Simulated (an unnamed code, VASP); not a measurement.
## SnSe in two plane-wave programs

One calculation is typed for both programs; each brings its own data sets and cutoff. How far apart do they land? The cell is taken from a series of VASP runs on this material, whose earlier steps may have relaxed, scaled or displaced it; both programs get it as it stands.

Main program and level: unnamed code; plane waves, with VASP 6.6.1 beside it; band structure at r2SCAN, band structure at LDA and band structure at r2SCAN, spin-orbit coupling.

### 1. Set-up

It takes space group Fm-3m (No. 225, cubic). Conventional cell: a = 6.020 Å, b = 6.020 Å, c = 6.020 Å, α = 90.00°, β = 90.00°, γ = 90.00°. Nearest to Sn lie 6 Se at 3.01 Å. Nearest to Se lie 6 Sn at 3.01 Å. Farther neighbours and most contacts between anions are not listed.

### 2. The unnamed code: band structure, r2SCAN

The unnamed code runs on its default PAW (the set named soft_2) files.

Levels along a path test the potential and the projectors away from the mesh points.

input.yaml reads:

```yaml
crystal:
  lattice:
    - [0.0, 3.01, 3.01]
    - [3.01, 0.0, 3.01]
    - [3.01, 3.01, 0.0]
  atoms:
    - { symbol: Sn, position: [0.0, 0.0, 0.0] }
    - { symbol: Se, position: [0.5, 0.5, 0.5] }
hamiltonian:
  xc: r2scan
  pseudopotentials: { kind: paw }
kpoints:
  mp_grid: { grid: [6, 6, 6] }
  band_path:
    path:
      - [0.0, 0.0, 0.0]
      - [0.16667, 0.0, 0.16667]
      - [0.33333, 0.0, 0.33333]
      - [0.5, 0.0, 0.5]
      - [0.5, 0.08333, 0.58333]
      - [0.5, 0.19444, 0.69444]
      - [0.5, 0.25, 0.75]
      - [0.45833, 0.29167, 0.75]
      - [0.40278, 0.34722, 0.75]
      - [0.375, 0.375, 0.75]
      - [0.20833, 0.20833, 0.41667]
      - [0.08333, 0.08333, 0.16667]
      - [0.0, 0.0, 0.0]
      - [0.22222, 0.22222, 0.22222]
      - [0.38889, 0.38889, 0.38889]
      - [0.51389, 0.47222, 0.51389]
      - [0.55556, 0.38889, 0.55556]
      - [0.61111, 0.27778, 0.61111]
      - [0.61111, 0.25, 0.63889]
      - [0.56944, 0.25, 0.68056]
      - [0.51389, 0.25, 0.73611]
      - [0.5, 0.27778, 0.72222]
      - [0.5, 0.38889, 0.61111]
      - [0.5, 0.47222, 0.52778]
      - [0.48611, 0.48611, 0.52778]
      - [0.43056, 0.43056, 0.63889]
      - [0.38889, 0.38889, 0.72222]
      - [0.59722, 0.19444, 0.59722]
      - [0.55556, 0.11111, 0.55556]
      - [0.5, 0.0, 0.5]
    npoints: 1
scf:
  occupations: { method: gaussian, width: 0.03 }
  n_extra_bands: 7
output:
  forces: true
  stress: true
  eigenvalues: true
  write_density: true
  write_potential: true
  elf: true
  volumetric_format: npy
```

The run is started by

```sh
$ dft run input.yaml --threads 2 --pin off --max-ram 4608MiB --backend cpu --events-out ev --progress --plain --runs-dir out
```

Numbers of over 12 decimals in the logs are rounded to 6 here.

The log of the run:

```text
scf.n_extra_bands = 7 over 15 filled bands (N_el = 30.0): the run solves 22 bands
Engine: dft, aarch64-unknown-linux-gnu
Pseudopotentials: kind: paw
Pseudopotential: Sn, paw, valence charge 14, recommended cutoff 500 eV (meta_gga), Sn.paw
Pseudopotential: Se, paw, valence charge 16, recommended cutoff 500 eV (meta_gga), Se.paw
Functional definition: r2SCAN
  parameter k0 = 0.174
  parameter k1 = 0.065
  parameter a1 = 4.9479
  exchange = r2scan_x(k0 = k0, k1 = k1, a1 = a1)
  correlation = r2scan_c
Crystal: 2 atoms, lattice volume = 54.542 Å³
Basis set: ecut = 500 eV, 1411 PW (Γ), exchange–correlation on 128×128×128 points (64 copies of the dense FFT grid, shifted against one another)
Bands: 22, of which v1, the nominal top of the filled ones, is band 15 counted from 1 (14 counted from 0)
Symmetry: 48 space group operations
Space group: Fm-3m (ITA 225), of the structure as read, at distance tolerance 3.8e-5 Å
k-points: 16 of 216
Non-local potential: Sn, projectors of the file, l = 0: 2, l = 1: 2, l = 2: 2, l = 3: 2
Non-local potential: Se, projectors of the file, l = 0: 2, l = 1: 2, l = 2: 3, l = 3: 1
PAW form: soft (Blöchl's): semilocal exchange-correlation on the pseudo side does not see the compensation charge
PAW frozen core: Sn, regenerated for the run's functional (the file was generated under x = pbe(κ = 0.804, μ = 0.219515), c = pbe(β = 0.066725))
PAW frozen core: Se, regenerated for the run's functional (the file was generated under x = pbe(κ = 0.804, μ = 0.219515), c = pbe(β = 0.066725))
PAW one-centre angular grid: Sn, 590 points (default); XC on 249 of its mesh's 2787 points in the sphere
PAW one-centre angular grid: Se, 590 points (default); XC on 160 Gauss nodes
Initial density: superposition of atomic densities (neutral atoms: chi_scale 0, normalization atom), corrected by the library's trained network
Initial wavefunctions: pseudopotential atomic-orbital guess
Functional: x = r2scan, c = r2scan; τ floored in thin density (d = 2e-4 eV/Å³)
SCF iter   1: F=—  HF=-11517.595681 eV  |F-HF|=—  |Δ(HF+E_count)|=         —  Δρ=4.25e-3  dr2=1.09e-2  dr2_τ=1.75e-3  ethr=1.77e-3  ⟨swp⟩=6.4  Hψ=1755  notcnv=0
preconditioner: auto → none  [insulator: Δε(μ)=0.460 eV  Ē_g=20.922 eV  σ=0.030 eV  W_gap=1.00  n_scr=14 (ndim 8)  ℏωp=22.5 eV  f_vac=0.015  D(μ)=0.00/eV (n_scr^D=0)  ε∞_Penn≈2.2]
SCF iter   2: F=—  HF=-11517.601788 eV  |F-HF|=—  |Δ(HF+E_count)|=   6.11e-3  Δρ=1.60e-3  dr2=8.63e-4  dr2_τ=1.35e-4  ethr=3.64e-5  ⟨swp⟩=2.1  Hψ=790  notcnv=0  defer=38
SCF iter   3: F=—  HF=-11517.601843 eV  |F-HF|=—  |Δ(HF+E_count)|=   5.52e-5  Δρ=6.61e-4  dr2=1.93e-4  dr2_τ=5.04e-6  ethr=2.88e-6  ⟨swp⟩=2.8  Hψ=572  notcnv=0  defer=38
SCF iter   4: F=—  HF=-11517.601859 eV  |F-HF|=—  |Δ(HF+E_count)|=   1.60e-5  Δρ=1.52e-4  dr2=1.84e-5  dr2_τ=5.74e-7  ethr=6.44e-7  ⟨swp⟩=2.0  Hψ=385  notcnv=0  defer=38
SCF iter   5: F=—  HF=-11517.601855 eV  |F-HF|=—  |Δ(HF+E_count)|=   3.99e-6  Δρ=2.60e-5  dr2=3.82e-7  dr2_τ=7.77e-9  ethr=6.12e-8  ⟨swp⟩=2.7  Hψ=445  notcnv=0  defer=38
SCF iter   6: F=-11517.601855 eV  HF=-11517.601855 eV  |F-HF|=1.21e-8  |Δ(HF+E_count)|=   1.34e-8  Δρ=6.10e-6  dr2=3.30e-8  dr2_τ=3.65e-10  ethr=3.33e-10  ⟨swp⟩=12.5  Hψ=2336  notcnv=0
SCF 1 converged in 6 iterations: F = -11517.601855 eV  dr2 = 3.30e-8
  greatest PAW one-centre occupation: 1.000 electrons in one spin orbital (limit 2), on the Se atom at site 1 (counted from 0), in its partial waves of l = 2
NSCF: frozen V_eff on 30 k-points
SCF converged after 6 iterations
Free energy (F): -11517.601855 eV
Harris-Foulkes:  -11517.601855 eV  (|F-HF|=1.21e-8)
Internal energy: -11517.601855 eV  (E = F + TS)
E sigma→0 (E₀):  -11517.601855 eV
Fermi energy:    9.425764 eV
--- Per-component energies (eV) ---
  E_band       = -499.253969
  E_kinetic    = 302.904483
  E_local      = -3324.872268  (includes V_loc(G=0)·N_el)
  E_nonlocal   = -628.588689
  E_hartree    = 1750.552652
  E_xc         = -473.934271
  E_vxc        = -210.974916  (∫ρ·V_xc dr)
  E_paw        = -6080.248115  (= ΣΔE_a)
  E_vpaw       = -150.593035  (= ΣTr[D̂ρ^β])
  E_aug_tail   = -0.000211  (compensation charges beyond the density's cutoff)
  E_vtau       = 11.768912  (kinetic-family band-sum trace: ∫τ·v_τ [+ j·A + Jᵃ·Aᵃ] dr)
  E_ewald      = -3062.385987
  E_core_change = -1.029450  (= ΣΔE_core)
  E_smearing   = -0.000000  (= −TS)
  E_closure    = 0.000000  (closes the sum)
  Σ components = -11517.601855   (vs F -11517.601855, Δ=0.00e0)
--- Forces (eV/Å), atoms counted from 1 ---
  atom   1  Sn    -0.00000000     0.00000000     0.00000000
  atom   2  Se     0.00000000    -0.00000000    -0.00000000
  max |Σ_I F_I| component: 1.25e-30 eV/Å
--- Stress (GPa, compression-positive) ---
       -0.443740      -0.000000       0.000000
        0.000000      -0.443740       0.000000
        0.000000       0.000000      -0.443740
  P = ⅓ Tr σ = -0.4437 GPa (-4.437 kbar)
--- Band table (eV; the first three rows and the last of 16) ---
  k-point 0: bands = [... 11 lower, 3.9466, 6.5495, 6.5495, 6.5495, 13.5544, 13.5544, 13.5544, 15.2426, ... 3 higher]
  k-point 1: bands = [... 11 lower, 2.8611, 6.5915, 6.5915, 7.4295, 12.2322, 12.3725, 12.3725, 15.2653, ... 3 higher]
  k-point 2: bands = [... 11 lower, 1.3233, 6.7199, 6.7199, 8.5061, 10.6037, 10.9195, 10.9195, 16.1861, ... 3 higher]
  k-point 15: bands = [... 11 lower, 2.0225, 3.6087, 4.5008, 7.0997, 11.8081, 13.3003, 14.7219, 15.4690, ... 3 higher]
```

The job ended after 3.5 s (2 threads of Arm Neoverse V2, shared host; peak memory 0.45 GiB; 6 s of CPU time).

### 3. VASP: band structure, r2SCAN

The same cell, functional, mesh and smearing now go to VASP, with its own data sets and cutoff.

Lines of VASP's logs that name or quote its potential files are left out.

INCAR reads:

```
SYSTEM = SnSe
PREC = Accurate
ENCUT = 350
EDIFF = 1E-06
NELM = 100
ISMEAR = 0
SIGMA = 0.03
LREAL = .FALSE.
ALGO = Normal
METAGGA = R2SCAN
LASPH = .TRUE.
NBANDS = 22
LORBIT = 11
LWAVE = .FALSE.
LCHARG = .FALSE.
KPAR = 4
```

POSCAR reads:

```
SnSe
1.0
    0.0000000000      3.0100000000      3.0100000000
    3.0100000000      0.0000000000      3.0100000000
    3.0100000000      3.0100000000      0.0000000000
Sn Se
1 1
Direct
    0.0000000000      0.0000000000      0.0000000000
    0.5000000000      0.5000000000      0.5000000000
```

KPOINTS reads:

```
Automatic mesh
0
Gamma
6 6 6
0 0 0
```

KPOINTS_OPT reads:

```
Line mode
10
Line-mode
Reciprocal
  0.00000000   0.00000000   0.00000000 GAMMA
  0.50000000   0.00000000   0.50000000 X

  0.50000000   0.00000000   0.50000000 X
  0.50000000   0.25000000   0.75000000 W

  0.50000000   0.25000000   0.75000000 W
  0.37500000   0.37500000   0.75000000 K

  0.37500000   0.37500000   0.75000000 K
  0.00000000   0.00000000   0.00000000 GAMMA

  0.00000000   0.00000000   0.00000000 GAMMA
  0.50000000   0.50000000   0.50000000 L

  0.50000000   0.50000000   0.50000000 L
  0.62500000   0.25000000   0.62500000 U

  0.62500000   0.25000000   0.62500000 U
  0.50000000   0.25000000   0.75000000 W

  0.50000000   0.25000000   0.75000000 W
  0.50000000   0.50000000   0.50000000 L

  0.50000000   0.50000000   0.50000000 L
  0.37500000   0.37500000   0.75000000 K

  0.62500000   0.25000000   0.62500000 U
  0.50000000   0.00000000   0.50000000 X
```

Potentials, in the order of the species: Sn_d and Se (PBE family, release 64).

The run is started by

```sh
$ mpirun -np 4 vasp_std
```

The log of the run:

```text
[banner, memory and clock lines left out]
running    4 mpi-ranks, on    1 nodes
 distrk:  each k-point on    1 cores,    4 groups
 distr:  one band on    1 cores,    1 groups

 POSCAR found type information on POSCAR SnSe
 POSCAR found :  2 types and       2 ions
|                                                                             |
|               ----> ADVICE to this user running VASP <----                  |
|                                                                             |
|     You enforced a specific xc type in the INCAR file but a different       |
|     [... a line on the potential file left out ...]
|     I HOPE YOU KNOW WHAT YOU ARE DOING!                                     |
|                                                                             |

 LDA part: xc-table for (None), standard interpolation
 POSCAR, INCAR and KPOINTS ok, starting setup
 FFT: planning ... GRIDC
 FFT: planning ... GRID_SOFT
 FFT: planning ... GRID
 WAVECAR not read
 entering main loop
       N       E                     dE             d eps       ncg     rms          rms(c)
DAV:   1     0.103026247953E+03    0.10303E+03   -0.74382E+03   752   0.892E+02
DAV:   2    -0.289271160308E+02   -0.13195E+03   -0.12545E+03   796   0.302E+02
DAV:   3    -0.429859532275E+02   -0.14059E+02   -0.13983E+02   812   0.783E+01
DAV:   4    -0.433393311224E+02   -0.35338E+00   -0.35326E+00   850   0.130E+01
DAV:   5    -0.433484688423E+02   -0.91377E-02   -0.91375E-02   954   0.204E+00    0.364E+00
DAV:   6    -0.398767766067E+02    0.34717E+01   -0.78358E-01   826   0.102E+01    0.250E+00
DAV:   7    -0.398777027438E+02   -0.92614E-03   -0.13084E-01   812   0.188E+00    0.105E+00
DAV:   8    -0.398835452073E+02   -0.58425E-02   -0.76007E-03   846   0.695E-01    0.427E-01
DAV:   9    -0.398852013367E+02   -0.16561E-02   -0.21679E-03   764   0.339E-01    0.111E-01
DAV:  10    -0.398852030780E+02   -0.17413E-05   -0.14240E-04   998   0.127E-01    0.421E-02
DAV:  11    -0.398852456247E+02   -0.42547E-04   -0.87757E-05   832   0.645E-02    0.225E-02
DAV:  12    -0.398852413430E+02    0.42816E-05   -0.28075E-05   952   0.594E-02    0.480E-03
DAV:  13    -0.398852410290E+02    0.31403E-06   -0.72776E-07   554   0.773E-03
   1 F= -.39885241E+02 E0= -.39885241E+02  d E =-.517759E-23
 Start KPOINTS_OPT (optional k-point list driver)
k-point batch [1-16\100]
       N       E                     dE             ncg
DAV:   1    -0.491382951954E+03   -0.70445E+04      768
DAV:   2    -0.257139864780E+04   -0.20800E+04      762
DAV:   3    -0.279012728030E+04   -0.21873E+03      802
DAV:   4    -0.279570691543E+04   -0.55796E+01      884
DAV:   5    -0.279585308806E+04   -0.14617E+00      892
DAV:   6    -0.279585875669E+04   -0.56686E-02      970
DAV:   7    -0.279585896280E+04   -0.20612E-03     1008
DAV:   8    -0.279585896439E+04   -0.15880E-05      748
DAV:   9    -0.279585896448E+04   -0.89566E-07      594
[...]
k-point batch [97-100\100]
       N       E                     dE             ncg
DAV:   1     0.630362296389E+04   -0.24522E+04      176
DAV:   2     0.578423694977E+04   -0.51939E+03      204
DAV:   3     0.573555760129E+04   -0.48679E+02      208
DAV:   4     0.573443858319E+04   -0.11190E+01      256
DAV:   5     0.573441385666E+04   -0.24727E-01      212
DAV:   6     0.573441359357E+04   -0.26309E-03      258
DAV:   7     0.573441358932E+04   -0.42496E-05      218
DAV:   8     0.573441358929E+04   -0.29813E-07      224
```

OUTCAR, selected parts (step 3):

```text
ion  position               nearest neighbor table
   1  0.000  0.000  0.000-   2 3.01   2 3.01   2 3.01   2 3.01   2 3.01   2 3.01
   2  0.500  0.500  0.500-   1 3.01   1 3.01   1 3.01   1 3.01   1 3.01   1 3.01

  LATTYP: Found a face centered cubic cell.
 ALAT       =     6.0200000000

 Subroutine GETGRP returns: Found 48 space group operations
 (whereof 48 operations were pure point group operations)

The static configuration has the point symmetry O_h .

 Found     16 irreducible k-points:

   k-points           NKPTS =     16   k-points in BZ     NKDIM =     16   number of bands    NBANDS=     22

   dimension x,y,z NGX =    28 NGY =   28 NGZ =   28
   dimension x,y,z NGXF=    56 NGYF=   56 NGZF=   56

   ENCUT  =  350.0 eV  25.72 Ry    5.07 a.u.   6.49  6.49  6.49*2*pi/ulx,y,z

   NELECT =      20.0000    total number of electrons

 k-points in reciprocal lattice and weights: Automatic mesh
   0.00000000  0.00000000  0.00000000       0.005
   0.16666667  0.00000000  0.00000000       0.037
   0.33333333  0.00000000  0.00000000       0.037
   0.50000000  0.00000000  0.00000000       0.019
   0.16666667  0.16666667  0.00000000       0.028
   0.33333333  0.16666667  0.00000000       0.111
   0.50000000  0.16666667  0.00000000       0.111
  -0.33333333  0.16666667  0.00000000       0.111
  -0.16666667  0.16666667  0.00000000       0.056
[...]
-0.33333333  0.33333333  0.16666667       0.111
  -0.33333333  0.50000000  0.16666667       0.056

 average (electrostatic) potential at core
       1-107.3137       2 -57.2688

 E-fermi :   5.9034

 k-point     1 :       0.0000    0.0000    0.0000
  band No.  band energies     occupation
    ...
      6      -9.0328      2.00000
      7       0.4433      2.00000
      8       3.0552      2.00000
      9       3.0552      2.00000
     10       3.0552      2.00000
     11      10.0584      0.00000
     12      10.0586      0.00000
     13      10.0586      0.00000
     14      11.7445      0.00000
     15      11.7445      0.00000
    ...

 k-point     2 :       0.1667    0.0000    0.0000
  band No.  band energies     occupation
    ...
      6      -8.8343      2.00000
      7      -0.6387      2.00000
      8       3.0976      2.00000
      9       3.0976      2.00000
     10       3.9325      2.00000
     11       8.7358      0.00000
     12       8.8762      0.00000
     13       8.8763      0.00000
     14      11.7689      0.00000
     15      12.3907      0.00000
    ...

 k-point     3 :       0.3333    0.0000    0.0000
  band No.  band energies     occupation
    ...
      6      -8.3599      2.00000
      7      -2.1735      2.00000
      8       3.2264      2.00000
      9       3.2265      2.00000
     10       5.0080      2.00000
     11       7.1064      0.00000
     12       7.4235      0.00000
     13       7.4236      0.00000
     14      12.6894      0.00000
     15      14.0811      0.00000
    ...

  Total       -0.2287638     -0.2287638     -0.2287638      0.0000000      0.0000000      0.0000000
  in kB       -6.7199854     -6.7199854     -6.7199854      0.0000000      0.0000000      0.0000000
  external PRESSURE =      -6.7199854 kB  Pullay stress =       0.0000000 kB

  energy-cutoff  :      350.00
  volume of cell :       54.54
      direct lattice vectors                 reciprocal lattice vectors
     0.000000000  3.010000000  3.010000000    -0.166112957  0.166112957  0.166112957
     3.010000000  0.000000000  3.010000000     0.166112957 -0.166112957  0.166112957
     3.010000000  3.010000000  0.000000000     0.166112957  0.166112957 -0.166112957

 POSITION                                       TOTAL-FORCE (eV/Angst)
 -----------------------------------------------------------------------------------
      0.00000      0.00000      0.00000        -0.000000      0.000000     -0.000000
      3.01000      3.01000      3.01000         0.000000      0.000000      0.000000
 -----------------------------------------------------------------------------------
    total drift:                               -0.000000      0.000000      0.000000

  FREE ENERGIE OF THE ION-ELECTRON SYSTEM (eV)
  ---------------------------------------------------
  free  energy   TOTEN  =       -39.8852410290 eV

  energy  without entropy=      -39.8852410290  energy(sigma->0) =      -39.88524103

 total charge
# of ion       s       p       d       tot
------------------------------------------
    1        1.363   0.682   9.985  12.029
    2        1.477   2.337   0.027   3.840
--------------------------------------------------
tot          2.840   3.019  10.012  15.870

[... 3 further parts left out ...]
```

The run ends at a pressure of -0.67 GPa.

### 4. Side by side

Known differences besides the potentials themselves: VASP keeps PBE cores, the unnamed code makes them for the functional; the data sets hold 30 valence electrons in the unnamed code (default PAW (the set named soft_2) files) and 20 in VASP; the cutoff is 500 eV in the unnamed code and 350 eV in VASP. Total energies have different zeros and are not compared.

The two programs side by side:

```csv
quantity,unnamed code,VASP,difference
pressure (GPa),-0.44,-0.67,+0.23
gap over the path points (eV),0.082,0.082,0.000
```

Levels at points of the path, from each program's valence-band top (eV; 4 filled, then empty):

```csv
k (reciprocal lattice),unnamed code,VASP
0.000 0.000 0.000,-5.33 -2.73 -2.73 -2.73 4.27 4.27 4.27,-5.34 -2.73 -2.73 -2.73 4.28 4.28 4.28
0.167 0.000 0.167,-6.41 -3.15 -3.15 -1.24 1.49 4.20 4.20,-6.41 -3.15 -3.15 -1.24 1.49 4.20 4.20
0.333 0.000 0.333,-7.09 -3.88 -3.88 -3.69 3.45 3.68 4.83,-7.09 -3.87 -3.87 -3.68 3.46 3.67 4.83
0.500 0.000 0.500,-6.43 -6.04 -4.19 -4.19 3.03 5.38 5.38,-6.43 -6.03 -4.19 -4.19 3.04 5.38 5.38
0.500 0.083 0.583,-6.79 -5.94 -4.36 -3.53 3.32 4.37 5.57,-6.79 -5.94 -4.36 -3.52 3.32 4.37 5.57
0.500 0.194 0.694,-7.36 -5.55 -4.94 -1.73 1.97 4.28 5.24,-7.36 -5.54 -4.94 -1.72 1.97 4.29 5.24
0.500 0.250 0.750,-7.44 -5.26 -5.26 -1.21 1.36 4.79 4.79,-7.44 -5.25 -5.25 -1.20 1.36 4.79 4.79
0.458 0.292 0.750,-7.47 -5.46 -4.86 -1.55 1.71 4.38 5.11,-7.47 -5.45 -4.86 -1.55 1.71 4.38 5.11
0.403 0.347 0.750,-7.54 -5.60 -3.99 -2.55 2.79 3.80 5.36,-7.54 -5.60 -3.99 -2.55 2.79 3.80 5.36
0.375 0.375 0.750,-7.55 -5.62 -3.70 -2.87 3.20 3.50 5.36,-7.55 -5.62 -3.69 -2.86 3.20 3.50 5.36
```

Among the levels compared at these points, filled levels agree within 6 meV and empty ones within 4 meV.

[end of part 1 of 2]

[Lines on the potential files, build, host, timing and source positions are cut from VASP's logs without a mark.]

[Logs are printed without paths, hosts, clocks, repeated set-up lines and the standing remarks that a program may print on its own settings, such as how far it seeks lower states.]

[Hosts, paths, dates, database ids (printed as entryN), source tags and the programs' standing remarks are cut or masked in the printed files.]
